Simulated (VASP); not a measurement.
# K2GeSe4 (P2_1/c) in VASP: single point with LDA

Aim: the single point of K2GeSe4 with LDA.

Program: VASP 6.6.1. These are calculated values, not measurements. Logs are shortened: lines on timing, memory, paths and dates and some standing lists are left out, and cuts for length are marked.

## 1. The cell of the first run

It takes space group P2_1/c (No. 14, monoclinic). The conventional cell has a = 11.586 Å, b = 7.795 Å, c = 8.882 Å, α = 90.00°, β = 104.43°, γ = 90.00°. K (site symmetry 1) has 11 Se at 3.24 to 4.38 Å and 4 Ge at 3.77 to 4.63 Å and 2 K at 4.50 to 4.75 Å within 4.8 Å. Within 4.3 Å of K (site symmetry 1) lie 8 Se at 3.24 to 3.83 Å and 2 Ge at 3.62 to 3.70 Å and 3 K at 3.93 to 4.12 Å. Ge (site symmetry 1) has 4 Se at 2.27 to 2.42 Å within 3.0 Å. Within 3.1 Å of Se (site symmetry 1) lie 1 Se at 2.36 Å and 1 Ge at 2.40 Å. Within 3.1 Å of Se (site symmetry 1) lie 1 Se at 2.36 Å and 1 Ge at 2.42 Å. Within 3.0 Å of Se (site symmetry 1) lie 1 Ge at 2.30 Å. Se (site symmetry 1) has 1 Ge at 2.27 Å within 3.0 Å.

## 2. Single point, LDA

INCAR reads:

```
ALGO = Normal ; EDIFF = 1E-7
ENCUT = 520 ; ISIF = 2
ISMEAR = -1 ; KPAR = 4
LASPH = T ; LCHARG = F
LREAL = Auto ; LWAVE = F
NBANDS = 132 ; NELM = 80
PREC = Accurate ; SIGMA = 0.01
```

KPOINTS reads:

```
k-points
0
Gamma
  3 4 3
```

POSCAR reads:

```
K2GeSe4
1.0
   11.5854569569      0.0000000000      0.1425393560
    0.0000000000      7.7954298539      0.0000000000
   -2.3193896108      0.0000000000      8.5737725321
K Ge Se
8 4 16
Direct
    0.8512117989      0.9200937568      0.6905402051
    0.5473744338      0.9267979719      0.2187142358
    0.4526255662      0.4267979719      0.2812857642
    0.4526255662      0.0732020281      0.7812857642
    0.1487882011      0.4200937568      0.8094597949
    0.5473744338      0.5732020281      0.7187142358
    0.1487882011      0.0799062432      0.3094597949
    0.8512117989      0.5799062432      0.1905402051
    0.7547075617      0.3612870797      0.5357832741
    0.2452924383      0.8612870797      0.9642167259
    0.2452924383      0.6387129203      0.4642167259
    0.7547075617      0.1387129203      0.0357832741
    0.8522965230      0.4708318924      0.7876728718
    0.0730119153      0.7375158393      0.5471192044
    0.9269880847      0.2375158393      0.9528807956
    0.9269880847      0.2624841607      0.4528807956
    0.7012318535      0.8630267088      0.9536760560
    0.2987681465      0.3630267088      0.5463239440
    0.2987681465      0.1369732912      0.0463239440
    0.7012318535      0.6369732912      0.4536760560
    0.1477034770      0.9708318924      0.7123271282
    0.1477034770      0.5291681076      0.2123271282
    0.8522965230      0.0291681076      0.2876728718
    0.6166054855      0.1543609841      0.5332479897
    0.3833945145      0.6543609841      0.9667520103
    0.3833945145      0.8456390159      0.4667520103
    0.6166054855      0.3456390159      0.0332479897
    0.0730119153      0.7624841607      0.0471192044
```

Potentials or basis: VASP PAW LDA potentials, release 64 (K_sv, Ge_d, Se).

Command:

```
$ cat potpaw_LDA.64/K_sv/POTCAR potpaw_LDA.64/Ge_d/POTCAR potpaw_LDA.64/Se/POTCAR > POTCAR
$ mpirun -np 4 vasp_std > vasp.out
```

OUTCAR:

```text
EDIFF = 1E-7
   ENCUT = 520
   ISIF = 2
   ISMEAR = -1
   LASPH = T
   LREAL = Auto
   NELM = 80
   PREC = Accurate

 ion  position               nearest neighbor table
   1  0.851  0.920  0.691-  20 3.24  17 3.27  24 3.28
   2  0.547  0.927  0.219-  24 3.24  20 3.28
   3  0.453  0.427  0.281-  25 3.24  19 3.28
   4  0.453  0.073  0.781-  26 3.24  18 3.28
   5  0.149  0.420  0.809-  19 3.24  18 3.27  25 3.28
   6  0.547  0.573  0.719-  27 3.24  17 3.28
   7  0.149  0.080  0.309-  18 3.24  19 3.27  26 3.28
   8  0.851  0.580  0.191-  17 3.24  20 3.27  27 3.28
   9  0.755  0.361  0.536-  24 2.27  20 2.30  13 2.40  16 2.42
  10  0.245  0.861  0.964-  25 2.27  19 2.30  21 2.40  28 2.42
  11  0.245  0.639  0.464-  26 2.27  18 2.30  22 2.40  14 2.42
  12  0.755  0.139  0.036-  27 2.27  17 2.30  23 2.40  15 2.42
  13  0.852  0.471  0.788-  15 2.36   9 2.40
  14  0.073  0.738  0.547-  21 2.36  11 2.42
  15  0.927  0.238  0.953-  13 2.36  12 2.42
  16  0.927  0.262  0.453-  23 2.36   9 2.42
  17  0.701  0.863  0.954-  12 2.30   8 3.24   1 3.27   6 3.28
  18  0.299  0.363  0.546-  11 2.30   7 3.24   5 3.27   4 3.28
  19  0.299  0.137  0.046-  10 2.30   5 3.24   7 3.27   3 3.28
  20  0.701  0.637  0.454-   9 2.30   1 3.24   8 3.27   2 3.28
  21  0.148  0.971  0.712-  14 2.36  10 2.40
  22  0.148  0.529  0.212-  28 2.36  11 2.40
  23  0.852  0.029  0.288-  16 2.36  12 2.40
  24  0.617  0.154  0.533-   9 2.27   2 3.24   1 3.28
  25  0.383  0.654  0.967-  10 2.27   3 3.24   5 3.28
  26  0.383  0.846  0.467-  11 2.27   4 3.24   7 3.28
  27  0.617  0.346  0.033-  12 2.27   6 3.24   8 3.28
  28  0.073  0.762  0.047-  22 2.36  10 2.42

  LATTYP: Found a simple monoclinic cell.
 ALAT       =     8.8819560683
 B/A-ratio  =     0.8776703908
 C/A-ratio  =     1.3044799689
 COS(beta)  =    -0.2492397344

  Lattice vectors:

 A1 = (  -2.3193896108,   0.0000000000,   8.5737725321)
 A2 = (   0.0000000000,  -7.7954298539,   0.0000000000)
 A3 = (  11.5854569569,   0.0000000000,   0.1425393560)

Analysis of symmetry for initial positions (statically):
=====================================================================
 Subroutine PRICEL returns:
 Original cell was already a primitive cell.

 Routine SETGRP: Setting up the symmetry group for a
 simple monoclinic supercell.

 Subroutine GETGRP returns: Found  4 space group operations
 (whereof  2 operations were pure point group operations)
 out of a pool of  4 trial point group operations.

The static configuration has the point symmetry S_2 .
 The point group associated with its full space group is C_2h.

Analysis of symmetry for dynamics (positions and initial velocities):
=====================================================================
 Subroutine PRICEL returns:
 Original cell was already a primitive cell.

 Routine SETGRP: Setting up the symmetry group for a
 simple monoclinic supercell.

 Subroutine GETGRP returns: Found  4 space group operations
 (whereof  2 operations were pure point group operations)
 out of a pool of  4 trial point group operations.

The dynamic configuration has the point symmetry S_2 .
 The point group associated with its full space group is C_2h.

 Subroutine INISYM returns: Found  4 space group operations
 (whereof  2 operations are pure point group operations),
 and found     1 'primitive' translations

----------------------------------------------------------------------------------------

                                     Primitive cell

  volume of cell :     776.9056

  direct lattice vectors                    reciprocal lattice vectors
    11.585456957  0.000000000  0.142539356     0.086028781  0.000000000  0.023272633
     0.000000000  7.795429854  0.000000000     0.000000000  0.128280290  0.000000000
    -2.319389611  0.000000000  8.573772532    -0.001430232  0.000000000  0.116247863

  length of vectors
    11.586333776  7.795429854  8.881956068     0.089121078  0.128280290  0.116256661

  position of ions in fractional coordinates (direct lattice)
     0.851211799  0.920093757  0.690540205
     0.547374434  0.926797972  0.218714236
     0.452625566  0.426797972  0.281285764
     0.452625566  0.073202028  0.781285764
     0.148788201  0.420093757  0.809459795
     0.547374434  0.573202028  0.718714236
[... 20 lines left out ...]
     0.616605486  0.345639016  0.033247990
     0.073011915  0.762484161  0.047119204

  ion indices of the primitive-cell ions
   primitive index   ion index
                 1           1
                 2           2
                 3           3
                 4           4
                 5           5
                 6           6
[... 20 lines left out ...]
                27          27
                28          28

----------------------------------------------------------------------------------------

 KPOINTS: k-points

Automatic generation of k-mesh.
 Grid dimensions read from file:
 generate k-points for:    3    4    3

 Generating k-lattice:

  Cartesian coordinates                     Fractional coordinates (reciprocal lattice)
     0.028676260  0.000000000  0.007757544     0.333333333  0.000000000  0.000000000
     0.000000000  0.032070072  0.000000000     0.000000000  0.250000000  0.000000000
    -0.000476744  0.000000000  0.038749288    -0.000000000  0.000000000  0.333333333

  Length of vectors
     0.029707026  0.032070072  0.038752220

  Shift w.r.t. Gamma in fractional coordinates (k-lattice)
     0.000000000  0.000000000  0.000000000

 Subroutine IBZKPT returns following result:
 ===========================================

 Found     15 irreducible k-points:

 Following reciprocal coordinates:
            Coordinates               Weight
  0.000000  0.000000  0.000000      1.000000
  0.333333  0.000000  0.000000      2.000000
  0.000000  0.250000  0.000000      2.000000
  0.333333  0.250000  0.000000      4.000000
  0.000000  0.500000  0.000000      1.000000
  0.333333  0.500000  0.000000      2.000000
  0.000000  0.000000  0.333333      2.000000
  0.333333  0.000000  0.333333      2.000000
 -0.333333  0.000000  0.333333      2.000000
  0.000000  0.250000  0.333333      4.000000
  0.333333  0.250000  0.333333      4.000000
 -0.333333  0.250000  0.333333      4.000000
  0.000000  0.500000  0.333333      2.000000
  0.333333  0.500000  0.333333      2.000000
 -0.333333  0.500000  0.333333      2.000000
   k-points           NKPTS =     15   k-points in BZ     NKDIM =     15   number of bands    NBANDS=    132
   number of dos      NEDOS =    301   number of ions     NIONS =     28
   total plane-waves  NPLWV = 378000
   dimension x,y,z NGX =    90 NGY =   60 NGZ =   70
   dimension x,y,z NGXF=   180 NGYF=  120 NGZF=  140
   ions per type =               8   4  16
   NGX,Y,Z   is equivalent  to a cutoff of  12.91, 12.80, 13.10 a.u.
   NGXF,Y,Z  is equivalent  to a cutoff of  25.83, 25.59, 26.20 a.u.
 SYSTEM =  unknown system
   PREC   = accura    normal or accurate (medium, high low for compatibility)
   ISTART =      0    job   : 0-new  1-cont  2-samecut
   ICHARG =      2    charge: 1-file 2-atom 10-const
   ISPIN  =      1    spin polarized calculation?
   LNONCOLLINEAR =      F non collinear calculations
   LSORBIT =      F    spin-orbit coupling
   LASPH  =      T    aspherical Exc in radial PAW
   ENCUT  =  520.0 eV  38.22 Ry    6.18 a.u.  21.54 14.49 16.51*2*pi/ulx,y,z
   NELM   =     80;   NELMIN=  2; NELMDL= -5     # of ELM steps
   EDIFF  = 0.1E-06   stopping-criterion for ELM
   LREAL  =      T    real-space projection
   EDIFFG = 0.1E-05   stopping-criterion for IOM
   NSW    =      0    number of steps for IOM
   IBRION =     -1    ionic relax: 0-MD 1-quasi-New 2-CG
   NFREE  =      0    steps in history (QN), initial steepest desc. (CG)
   ISIF   =      2    stress and relaxation
   ISYM   =      2    0-nonsym 1-usesym 2-fastsym
   POTIM  = 0.5000    time-step for ionic-motion
   TEBEG  =    0.0;   TEEND  =   0.0 temperature during run
   PSTRESS=    0.0 pullay stress
   NELECT =     224.0000    total number of electrons
   NUPDOWN=      -1.0000    fix difference up-down
   EMIN   =  10.00;   EMAX   =-10.00  energy-range for DOS
   EFERMI =   0.00;   METHOD = LEGACY
   ISMEAR =    -1;   SIGMA  =   0.01  broadening in eV -4-tet -1-fermi 0-gaus
   EFERMI_NEDOS =   21; number of points for ismear=-14 and -15
   IALGO  =     38    algorithm
   IMIX   =      4    mixing-type and parameters
     AMIX     =   0.40;   BMIX     =  1.00
     AMIX_MAG =   1.60;   BMIX_MAG =  1.00
  volume/ion in A,a.u.               =      27.75       187.24
  Fermi-wavevector in a.u.,A,eV,Ry     =   1.081520  2.043777 15.914552  1.169687
  Thomas-Fermi vector in A             =   2.217539
   LORBIT       =      0    0 simple, 1 ext, 2 COOP (PROOUT), +10 PAW based schemes
   GGA     = CA    functional components
   LHFCALC =     F    Hartree Fock is set to
   AEXX    =    0.0000 exact exchange contribution
   IVDW    =     0    specifies the selected vdW correction
   LEPSILON=     F    determine dielectric tensor
   LRPA    =     F    only Hartree local field effects (RPA)
 non-spin polarized calculation
  energy-cutoff  :      520.00
  volume of cell :      776.91
 maximum number of plane-waves:     20971
 NGX is ok and might be reduce to    90
   NGX = 43   NGY = 29   NGZ = 33

 number of electron     223.9999980 magnetization

 Free energy of the ion-electron system (eV)
  ---------------------------------------------------
  ext. energy  EPLUGINS =         0.00000000
  ---------------------------------------------------
  free energy    TOTEN  =      -117.11448249 eV

  energy without entropy =     -117.11448249  energy(sigma->0) =     -117.11448249

 E-fermi :   1.5587     XC(G=0):  -9.0334

 val. band max:        1.3393746154   @ k =   0.0000   0.2500   0.0000
 cond. band min:       3.0812302760   @ k =   0.0000   0.0000   0.0000
 fundamental gap:      1.7418556605
 Fermi energy:         1.5587273187

 k-point     1 :       0.0000    0.0000    0.0000
  band No.  band energies     occupation
      1     -27.4417      2.00000
      2     -27.4408      2.00000
      3     -27.4408      2.00000
      4     -27.4403      2.00000
      5     -27.2322      2.00000
      6     -27.2236      2.00000
[... 1894 lines left out ...]
    123       5.2296      0.00000
    124       5.2296      0.00000
 [bands above 124 left out]

------------------------ aborting loop because EDIFF is reached ----------------------------------------

  FORCE on cell =-STRESS in cart. coord.  units (eV):
  Direction    XX          YY          ZZ          XY          YZ          ZX
  --------------------------------------------------------------------------------------
  -------------------------------------------------------------------------------------
  Total        0.7794825      0.9558546      0.7074734      0.0000000      0.0000000      0.0467544
  in kB        1.6074915      1.9712158      1.4589904      0.0000000      0.0000000      0.0964195
  external PRESSURE =       1.6792326 kB  Pullay stress =       0.0000000 kB

 VOLUME and BASIS-vectors are now :
 -----------------------------------------------------------------------------
  energy-cutoff  :      520.00
  volume of cell :      776.91
      direct lattice vectors                 reciprocal lattice vectors
    11.585456957  0.000000000  0.142539356     0.086028781  0.000000000  0.023272633
     0.000000000  7.795429854  0.000000000     0.000000000  0.128280290  0.000000000
    -2.319389611  0.000000000  8.573772532    -0.001430232  0.000000000  0.116247863

 POSITION                                       TOTAL-FORCE (eV/Angst)
 -----------------------------------------------------------------------------------
      8.26005      7.17253      6.04187        -0.002240     -0.010106      0.005955
      5.83430      7.22479      1.95323         0.000042     -0.001140     -0.000884
      4.59146      3.32707      2.47620        -0.000042     -0.001140      0.000884
      3.43177      0.57064      6.76308        -0.000042      0.001140      0.000884
     -0.15367      3.27481      6.96133         0.002240     -0.010106     -0.005955
      4.67460      4.46836      6.24011         0.000042      0.001140     -0.000884
[... 20 lines left out ...]
      7.06654      2.69440      0.37295        -0.021126      0.023452      0.002079
      0.73659      5.94389      0.41440        -0.031320      0.020748     -0.023404
 -----------------------------------------------------------------------------------
    total drift:                               -0.000000     -0.000000      0.000000

  FREE ENERGIE OF THE ION-ELECTRON SYSTEM (eV)
  ---------------------------------------------------
  free  energy   TOTEN  =      -117.1144824890 eV

  energy  without entropy=     -117.1144824890  energy(sigma->0) =     -117.11448249
```

Wall time 21 min (4 MPI ranks of Intel Xeon Platinum 8259CL at 2.50GHz (Skylake/Cascade Lake), shared host); peak memory 1.2 GiB.

What came out:

```yaml
Free_energy: -117.1145 eV
Pressure: 0.2 GPa
Largest_force: 0.044 eV/Å
Band_gap_on_the_k_mesh: 1.74 eV (least direct gap 1.82 eV)
```

Forces in eV/Å, atoms in the order of the input:
```
K   -0.002 -0.010  0.006
K    0.000 -0.001 -0.001
K    0.000 -0.001  0.001
K    0.000  0.001  0.001
K    0.002 -0.010 -0.006
K    0.000  0.001 -0.001
K    0.002  0.010 -0.006
K   -0.002  0.010  0.006
Ge   0.000 -0.007 -0.007
Ge   0.000 -0.007  0.007
Ge   0.000  0.007  0.007
Ge   0.000  0.007 -0.007
Se  -0.009  0.039 -0.001
Se  -0.031 -0.021 -0.023
Se   0.031 -0.021  0.023
Se   0.031  0.021  0.023
Se  -0.004 -0.028 -0.008
Se   0.004 -0.028  0.008
Se   0.004  0.028  0.008
Se  -0.004  0.028 -0.008
Se   0.009  0.039  0.001
Se   0.009 -0.039  0.001
Se  -0.009 -0.039 -0.001
Se  -0.021 -0.023  0.002
Se   0.021 -0.023 -0.002
Se   0.021  0.023 -0.002
Se  -0.021  0.023  0.002
Se  -0.031  0.021 -0.023
```
